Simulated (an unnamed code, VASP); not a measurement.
# Cross-check of HfS2 between VASP and the unnamed code, part 2 of 2

Aim: how closely do two programs agree when they are given the same cell, functional and k mesh? Of the first pair: The structure shown is the start of the unnamed-code relaxation below; VASP solves that cell, so the two are compared at the walk's first step.

VASP 6.6.1 and the unnamed code.

So far. Step 4 (Comparison): The forces differ by 24 meV/Å r.m.s., which is 35.1 % of the r.m.s. force of 0.067 eV/Å (both taken over all components).

## 5. VASP: zone-centre phonons, PBEsol, pair 2

Level of this step: PBEsol; plane waves and PAW (Hf_pv, S) (VASP).

Second derivatives magnify differences that forces hide, and they need a tight electronic threshold.

The input, INCAR:

```
SYSTEM = HfS2
PREC = Accurate
ENCUT = 500
EDIFF = 1E-08
NELM = 120
ISMEAR = 0
SIGMA = 0.01
LREAL = .FALSE.
ALGO = Normal
GGA = PS
NBANDS = 17
LASPH = .TRUE.
LORBIT = 11
LWAVE = .FALSE.
LCHARG = .FALSE.
ISIF = 2
IBRION = 8
LEPSILON = .TRUE.
GGA_COMPAT = .FALSE.
EFERMI = MIDGAP
KPAR = 2
```

The input, POSCAR:

```
HfS2
1.0
    3.5880726350      0.0000000000      0.0000000000
   -1.7940363175      3.1073620525      0.0000000000
    0.0000000000      0.0000000000      5.8730453598
Hf S
1 2
Direct
    0.0000000000      0.0000000000      0.0000000000
    0.6666666667      0.3333333333      0.7530396059
    0.3333333333      0.6666666667      0.2469603941
```

The input, KPOINTS:

```
Automatic mesh
0
Gamma
9 9 4
0 0 0
```

The projector-augmented-wave data sets are Hf_pv and S (PBE family, release 64).

On the command line:

```
mpirun -np 2 vasp_std
```

Numbers of over 12 decimals in the logs are rounded to 6 here.

Log:

```text
[banner, memory and clock lines left out]
running    2 mpi-ranks, on    1 nodes
[...]
[... a notice as in an earlier step ...]

 LDA part: xc-table for (Slater+PW92), standard interpolation
 POSCAR, INCAR and KPOINTS ok, starting setup
[...]
entering main loop
       N       E                     dE             d eps       ncg     rms          rms(c)
DAV:   1     0.869877370388E+02    0.86988E+02   -0.10766E+04  1478   0.112E+03
DAV:   2    -0.207248945513E+02   -0.10771E+03   -0.10490E+03  1907   0.238E+02
DAV:   3    -0.256244997921E+02   -0.48996E+01   -0.48865E+01  1980   0.449E+01
DAV:   4    -0.256802640816E+02   -0.55764E-01   -0.55739E-01  2017   0.558E+00
[...]
DAV:  15    -0.240644107801E+02   -0.13634E-07   -0.77486E-08  1947   0.168E-03    0.139E-03
DAV:  16    -0.240644107994E+02   -0.19284E-07   -0.13444E-08  1340   0.668E-04    0.758E-04
DAV:  17    -0.240644107938E+02    0.55240E-08   -0.66574E-10   935   0.177E-04
   1 F= -.24064411E+02 E0= -.24064411E+02  d E =0.000000E+00
[...]
RMM:  11    -0.104552737209E+00   -0.68140E-08   -0.52330E-08 11463   0.114E-04    0.157E-05
 first order change of Fermi-energy  -0.37475E-04
 force on displaced ion       2 direction 1 :  -4.895  -0.000  -0.001
 Born effective charge ion    2 direction 1 :  -3.499   0.000   0.000
 Linear response progress:
  Degree of freedom:   4/  4
       N       E                     dE             d eps       ncg     rms          rms(c)
RMM:   1    -0.125357994566E+00   -0.12536E+00    0.28088E-02  3536   0.191E+00
RMM:   2    -0.124647965405E+00    0.71003E-03   -0.27053E-03  2397   0.323E-01    0.603E-01
RMM:   3    -0.124820287110E+00   -0.17232E-03   -0.64450E-04  2480   0.100E-01    0.324E-01
RMM:   4    -0.125073710125E+00   -0.25342E-03   -0.16916E-04  2602   0.483E-02    0.730E-02
[...]
RMM:  13    -0.125053708948E+00    0.32456E-07    0.51617E-08  2996   0.857E-05    0.507E-06
RMM:  14    -0.125053722494E+00   -0.13546E-07    0.26300E-08  2973   0.841E-05    0.211E-06
RMM:  15    -0.125053713697E+00    0.87973E-08    0.39401E-08  2809   0.835E-05    0.648E-07
 first order change of Fermi-energy   0.16405E+00
 force on displaced ion       2 direction 3 :   0.000  -0.000 -10.324
 Born effective charge ion    2 direction 3 :   0.000   0.000  -0.966
 Born effective charges drift removed
 Linear response finished
```

OUTCAR, selected parts (step 5):

```text
  Total       -0.0929063     -0.0929063     -0.0574157      0.0000000      0.0000000      0.0000000
  in kB       -2.2732080     -2.2732080     -1.4048345      0.0000000      0.0000000      0.0000000
  external PRESSURE =      -1.9837502 kB  Pullay stress =       0.0000000 kB

 POSITION                                       TOTAL-FORCE (eV/Angst)
 -----------------------------------------------------------------------------------
      0.00000      0.00000      0.00000        -0.000000      0.000000      0.000000
      1.79404      1.03579      4.42264         0.000000     -0.000000      0.052381
     -0.00000      2.07157      1.45041        -0.000000      0.000000     -0.052381
 -----------------------------------------------------------------------------------
    total drift:                               -0.000000      0.000000      0.000000

 MACROSCOPIC STATIC DIELECTRIC TENSOR (including local field effects in DFT)
 ------------------------------------------------------
          11.509550    -0.000000     0.000000
          -0.000000    11.509550     0.000000
          -0.000000     0.000000     5.614771
 ------------------------------------------------------

 MACROSCOPIC STATIC DIELECTRIC TENSOR IONIC CONTRIBUTION
 ------------------------------------------------------
          33.977432     0.000000     0.000000
           0.000000    33.977432     0.000000
           0.000000     0.000000     0.630469
 ------------------------------------------------------

[... 1 part as in an earlier step ...]

[... 1 further part left out ...]
```

The dielectric response converges more slowly with the mesh than energies do, so tensor and charges may still move on a finer one.

## 6. The unnamed code: zone-centre phonons, PBEsol, pair 2

The same cell, functional and mesh now go to the unnamed code, which takes its cutoff from its data sets.

The cell is taken from a series of runs on this material, whose earlier steps may have relaxed, scaled, displaced or heated it; both programs get it as it stands.

The input, input.yaml:

```yaml
crystal:
  lattice:
    - [3.588072635, 0.0, 0.0]
    - [-1.7940363175, 3.1073620525, 0.0]
    - [0.0, 0.0, 5.8730453598]
  atoms:
    - { symbol: Hf, position: [0.0, 0.0, 0.0] }
    - { symbol: S, position: [0.6666666667, 0.3333333333, 0.7530396059] }
    - { symbol: S, position: [0.3333333333, 0.6666666667, 0.2469603941] }
kpoints:
  mp_grid: { grid: [9, 9, 4] }
hamiltonian:
  xc: pbesol
scf:
  occupations: { method: fixed }
output:
  eigenvalues: true
phonons:
  method: dfpt
  dielectric: true
  rigid_motions: translations
```

On the command line:

```
dft run input.yaml --threads 4 --pin off --max-ram 14336MiB --backend cpu --events-out ev --progress --plain --runs-dir out
```

Log:

```text
[...]
Crystal: 3 atoms, lattice volume = 65.481 Å³
Basis set: ecut = 420 eV, 1285 PW (Γ), exchange–correlation on 48×48×80 points (8 copies of the dense FFT grid, shifted against one another)
Bands: 23, of which v1, the nominal top of the filled ones, is band 19 counted from 1 (18 counted from 0)
Symmetry: 12 space group operations
k-points: 95 of 324 (irreducible under 2 space group operations, time reversal used)
[...]
optical modes at Γ + LO–TO along q̂ = [1.0000, 0.0000, 0.0000]:
      ω (cm⁻¹)  modes    IR ((D/Å)²/amu)
[...]
optical modes at Γ + LO–TO along q̂ = [0.0000, 1.0000, 0.0000]:
      ω (cm⁻¹)  modes    IR ((D/Å)²/amu)
[...]
optical modes at Γ + LO–TO along q̂ = [0.0000, 0.0000, 1.0000]:
      ω (cm⁻¹)  modes    IR ((D/Å)²/amu)
        150.93      2            45.1025
        258.08      2             0.0000
        321.62      1             1.7881
        325.25      1             0.0000
[key lines of the parts left out:]
SCF converged after 10 iterations
Free energy (F): -17372.572689 eV
Fermi energy:    9.311757 eV
```

Run time: 78 s. Hardware: 4 threads of Arm Neoverse V2, shared host; peak memory 1.3 GiB.

## 7. Side by side

What differs besides the data sets and the points named for the pairs above, as far as they apply: VASP's response is taken on the typed mesh, the unnamed code refines its own for the field response alone; the data sets hold 38 valence electrons in the unnamed code (on its default PAW (the set named soft_2) files) and 22 in VASP; the cutoff is 420 eV in the unnamed code and 500 eV in VASP. Total energies have different zeros and are not compared.

Compared:

```tsv
quantity	unnamed code	VASP	difference
ε∞ xx	11.06	11.51	-3.92 %
ε∞ yy	11.06	11.51	-3.92 %
ε∞ zz	5.63	5.61	+0.20 %
Born charge of Hf1 (mean of the diagonal) (e)	5.16	5.27	-0.11
Born charge of S2 (mean of the diagonal) (e)	-2.58	-2.63	+0.05
optical mode 1 to 2 (cm⁻¹)	150.9	150.3	+0.42 %
optical mode 3 to 4 (cm⁻¹)	258.1	257.7	+0.15 %
optical mode 5 (cm⁻¹)	305.1	306.2	-0.37 %
optical mode 6 (cm⁻¹)	325.2	325.8	-0.16 %
```

Modes are paired by rising frequency, not by their patterns, so a pair may set unlike modes beside each other; they are those without the splitting of longitudinal modes.

## 8. The unnamed code: zone-centre phonons, PBEsol, pair 3

Second derivatives magnify differences that forces hide, and they need a tight electronic threshold. The cell compared in this pair holds 66.48 Å³, against 65.48 Å³ for the pair before.

The cell is taken from a series of runs on this material, whose earlier steps may have relaxed, scaled, displaced or heated it; both programs get it as it stands.

input.yaml, the sections that differ from step 6:

```yaml
crystal:
  lattice:
    - [3.5930514579, 0.0, 0.0]
    - [-1.796525729, 3.1116738397, 0.0]
    - [0.0, 0.0, 5.9459698503]
  atoms:
    - { symbol: Hf, position: [0.0, 0.0, 0.0] }
    - { symbol: S, position: [0.6666666667, 0.3333333333, 0.7562906862] }
    - { symbol: S, position: [0.3333333333, 0.6666666667, 0.2437093138] }
basis:
  ecutwfc: 340
# kpoints, hamiltonian, scf, output, phonons: as in step 6
```

Log:

```text
Warning: basis.ecutwfc = 340 eV is below the records' recommended 420 eV, and the density's cutoff is lower with it unless basis.ecutrho_ratio is high enough to keep the records' density cutoff: compare with a run at a higher cutoff
[...]
Crystal: 3 atoms, lattice volume = 66.478 Å³
Basis set: ecut = 340 eV, 965 PW (Γ), exchange–correlation on 48×48×72 points (8 copies of the dense FFT grid, shifted against one another)
[...]
optical modes at Γ + LO–TO along q̂ = [1.0000, 0.0000, 0.0000]:
      ω (cm⁻¹)  modes    IR ((D/Å)²/amu)
[...]
optical modes at Γ + LO–TO along q̂ = [0.0000, 1.0000, 0.0000]:
      ω (cm⁻¹)  modes    IR ((D/Å)²/amu)
[...]
optical modes at Γ + LO–TO along q̂ = [0.0000, 0.0000, 1.0000]:
      ω (cm⁻¹)  modes    IR ((D/Å)²/amu)
        150.25      2            45.1541
        257.69      2             0.0000
        320.83      1             1.6760
        323.64      1             0.0000
[key lines of the parts left out:]
SCF converged after 10 iterations
Free energy (F): -17372.557825 eV
Fermi energy:    9.032242 eV
```

Elapsed: 84 s, on 4 threads of Arm Neoverse V2, shared host; peak memory 1.3 GiB.

## 9. VASP: zone-centre phonons, PBEsol, pair 3

The same cell, functional and mesh now go to VASP, with its own data sets.

INCAR is that of step 5.

The input, POSCAR:

```
HfS2
1.0
    3.5930514579      0.0000000000      0.0000000000
   -1.7965257290      3.1116738397      0.0000000000
    0.0000000000      0.0000000000      5.9459698503
Hf S
1 2
Direct
    0.0000000000      0.0000000000      0.0000000000
    0.6666666667      0.3333333333      0.7562906862
    0.3333333333      0.6666666667      0.2437093138
```

KPOINTS is that of step 5.

On the command line:

```
mpirun -np 2 vasp_std
```

Log:

```text
[... set-up lines as in an earlier step ...]
 entering main loop
       N       E                     dE             d eps       ncg     rms          rms(c)
DAV:   1     0.883611108974E+02    0.88361E+02   -0.10746E+04  1478   0.111E+03
DAV:   2    -0.204823367108E+02   -0.10884E+03   -0.10587E+03  1920   0.240E+02
DAV:   3    -0.256334630556E+02   -0.51511E+01   -0.51370E+01  1961   0.454E+01
DAV:   4    -0.256927651362E+02   -0.59302E-01   -0.59273E-01  2048   0.569E+00
[...]
DAV:  15    -0.240649156078E+02   -0.24128E-07   -0.97430E-08  1973   0.183E-03    0.158E-03
DAV:  16    -0.240649156276E+02   -0.19780E-07   -0.15468E-08  1445   0.718E-04    0.997E-04
DAV:  17    -0.240649156221E+02    0.54426E-08   -0.82540E-10   962   0.194E-04
   1 F= -.24064916E+02 E0= -.24064916E+02  d E =0.000000E+00
 Linear response reoptimize wavefunctions to high precision
DAV:   1    -0.240649156190E+02    0.31280E-08   -0.36430E-10  1379   0.111E-04
DAV:   2    -0.240649156190E+02   -0.22737E-11   -0.34109E-11   869   0.399E-05
 Linear response G [H, r] |phi>, progress :
  Direction:   1
[...]
RMM:  11    -0.104606454494E+00    0.53257E-08   -0.17590E-08 11622   0.123E-04    0.125E-05
 first order change of Fermi-energy  -0.72567E-01
 force on displaced ion       2 direction 1 :  -4.861  -0.001  -0.001
 Born effective charge ion    2 direction 1 :  -3.498   0.000   0.000
 Linear response progress:
  Degree of freedom:   4/  4
       N       E                     dE             d eps       ncg     rms          rms(c)
RMM:   1    -0.125664238158E+00   -0.12566E+00    0.27018E-02  3537   0.190E+00
RMM:   2    -0.124906433860E+00    0.75780E-03   -0.27199E-03  2401   0.324E-01    0.600E-01
RMM:   3    -0.125070042142E+00   -0.16361E-03   -0.63731E-04  2482   0.100E-01    0.322E-01
RMM:   4    -0.125320219356E+00   -0.25018E-03   -0.17044E-04  2604   0.484E-02    0.722E-02
[...]
RMM:  12    -0.125298146665E+00   -0.59354E-07    0.73977E-08  3047   0.124E-04    0.620E-06
RMM:  13    -0.125298121204E+00    0.25461E-07    0.89925E-08  3109   0.116E-04    0.452E-06
RMM:  14    -0.125298130658E+00   -0.94539E-08    0.33495E-08  2968   0.115E-04    0.176E-06
 first order change of Fermi-energy   0.68832E-01
 force on displaced ion       2 direction 3 :  -0.000  -0.000 -10.235
 Born effective charge ion    2 direction 3 :   0.000   0.000  -0.933
 Born effective charges drift removed
 Linear response finished
```

Parts of OUTCAR (step 9):

```text
  Total       -0.2029308     -0.2029308     -0.1676015      0.0000000      0.0000000      0.0000000
  in kB       -4.8907831     -4.8907831     -4.0393209      0.0000000      0.0000000      0.0000000
  external PRESSURE =      -4.6069624 kB  Pullay stress =       0.0000000 kB

 POSITION                                       TOTAL-FORCE (eV/Angst)
 -----------------------------------------------------------------------------------
      0.00000      0.00000      0.00000        -0.000000      0.000000      0.000000
      1.79653      1.03722      4.49688         0.000000     -0.000000      0.052692
     -0.00000      2.07445      1.44909        -0.000000      0.000000     -0.052692
 -----------------------------------------------------------------------------------
    total drift:                                0.000000     -0.000000      0.000000

 MACROSCOPIC STATIC DIELECTRIC TENSOR (including local field effects in DFT)
 ------------------------------------------------------
          11.291909    -0.000000     0.000000
          -0.000000    11.291909     0.000000
           0.000000     0.000000     5.318897
 ------------------------------------------------------

 MACROSCOPIC STATIC DIELECTRIC TENSOR IONIC CONTRIBUTION
 ------------------------------------------------------
          33.900020    -0.000000     0.000000
          -0.000000    33.900020     0.000000
           0.000000     0.000000     0.581212
 ------------------------------------------------------

[... 1 part as in an earlier step ...]

[... 1 further part left out ...]
```

## 10. Side by side

What differs besides the data sets and the points named for the pairs above, as far as they apply: the data sets hold 38 valence electrons in the unnamed code (on its default PAW (the set named soft_2) files) and 22 in VASP; the cutoff is 340 eV in the unnamed code and 500 eV in VASP; the unnamed code's log warns that its cutoff lies below the recommended one. Total energies have different zeros and are not compared.

Compared:

```tsv
quantity	unnamed code	VASP	difference
ε∞ xx	10.86	11.29	-3.83 %
ε∞ yy	10.86	11.29	-3.83 %
ε∞ zz	5.33	5.32	+0.19 %
Born charge of Hf1 (mean of the diagonal) (e)	5.15	5.25	-0.10
Born charge of S2 (mean of the diagonal) (e)	-2.57	-2.62	+0.05
optical mode 1 to 2 (cm⁻¹)	150.2	149.3	+0.64 %
optical mode 3 to 4 (cm⁻¹)	257.7	257.0	+0.27 %
optical mode 5 (cm⁻¹)	304.7	305.7	-0.33 %
optical mode 6 (cm⁻¹)	323.6	323.8	-0.06 %
```

Modes are paired by rising frequency, not by their patterns, so a pair may set unlike modes beside each other; they are those without the splitting of longitudinal modes.

## 11. Summary of results

| Property | Result |
| --- | --- |
| r.m.s. force difference (single point, PBEsol, start cell) | 24 meV/Å |
| r.m.s. difference of the optical zone-centre modes, each program's sorted by frequency (zone-centre phonons, PBEsol, pair 2) | 0.66 cm⁻¹ |
| difference in ε∞ xx (zone-centre phonons, PBEsol, pair 2) | -3.9 % |
| r.m.s. difference of the optical zone-centre modes, each program's sorted by frequency (zone-centre phonons, PBEsol, pair 3) | 0.80 cm⁻¹ |
| difference in ε∞ xx (zone-centre phonons, PBEsol, pair 3) | -3.8 % |

The r.m.s. force difference is 24 meV/Å (single point, PBEsol, start cell), beyond the 12 meV/Å picked in this series as the mark of a large difference. The data sets hold unlike numbers of valence electrons (38 in the unnamed code and 22 in VASP), so part of the differences may come from the potentials. What causes the difference of the single point, PBEsol, start cell pair stays open here. Among the rows given in per cent, the largest difference of the zone-centre phonons, PBEsol, pair 2 pair is in ε∞ xx, -3.9 %. Among the rows given in per cent, the largest difference of the zone-centre phonons, PBEsol, pair 3 pair is in ε∞ xx, -3.8 %. 1 further pair of this series is not shown here. How closely two codes agree says nothing of how well the functional describes the real material.

[Lines on the potential files, build, host, timing and source positions are cut from VASP's logs without a mark.]

[Logs are printed without paths, hosts, clocks, repeated set-up lines and the standing remarks that a program may print on its own settings, such as how far it seeks lower states.]

[Hosts, paths, dates, database ids (printed as entryN), source tags and the programs' standing remarks are cut or masked in the printed files.]

[VASP runs that did not converge can be left out without a line of their own.]
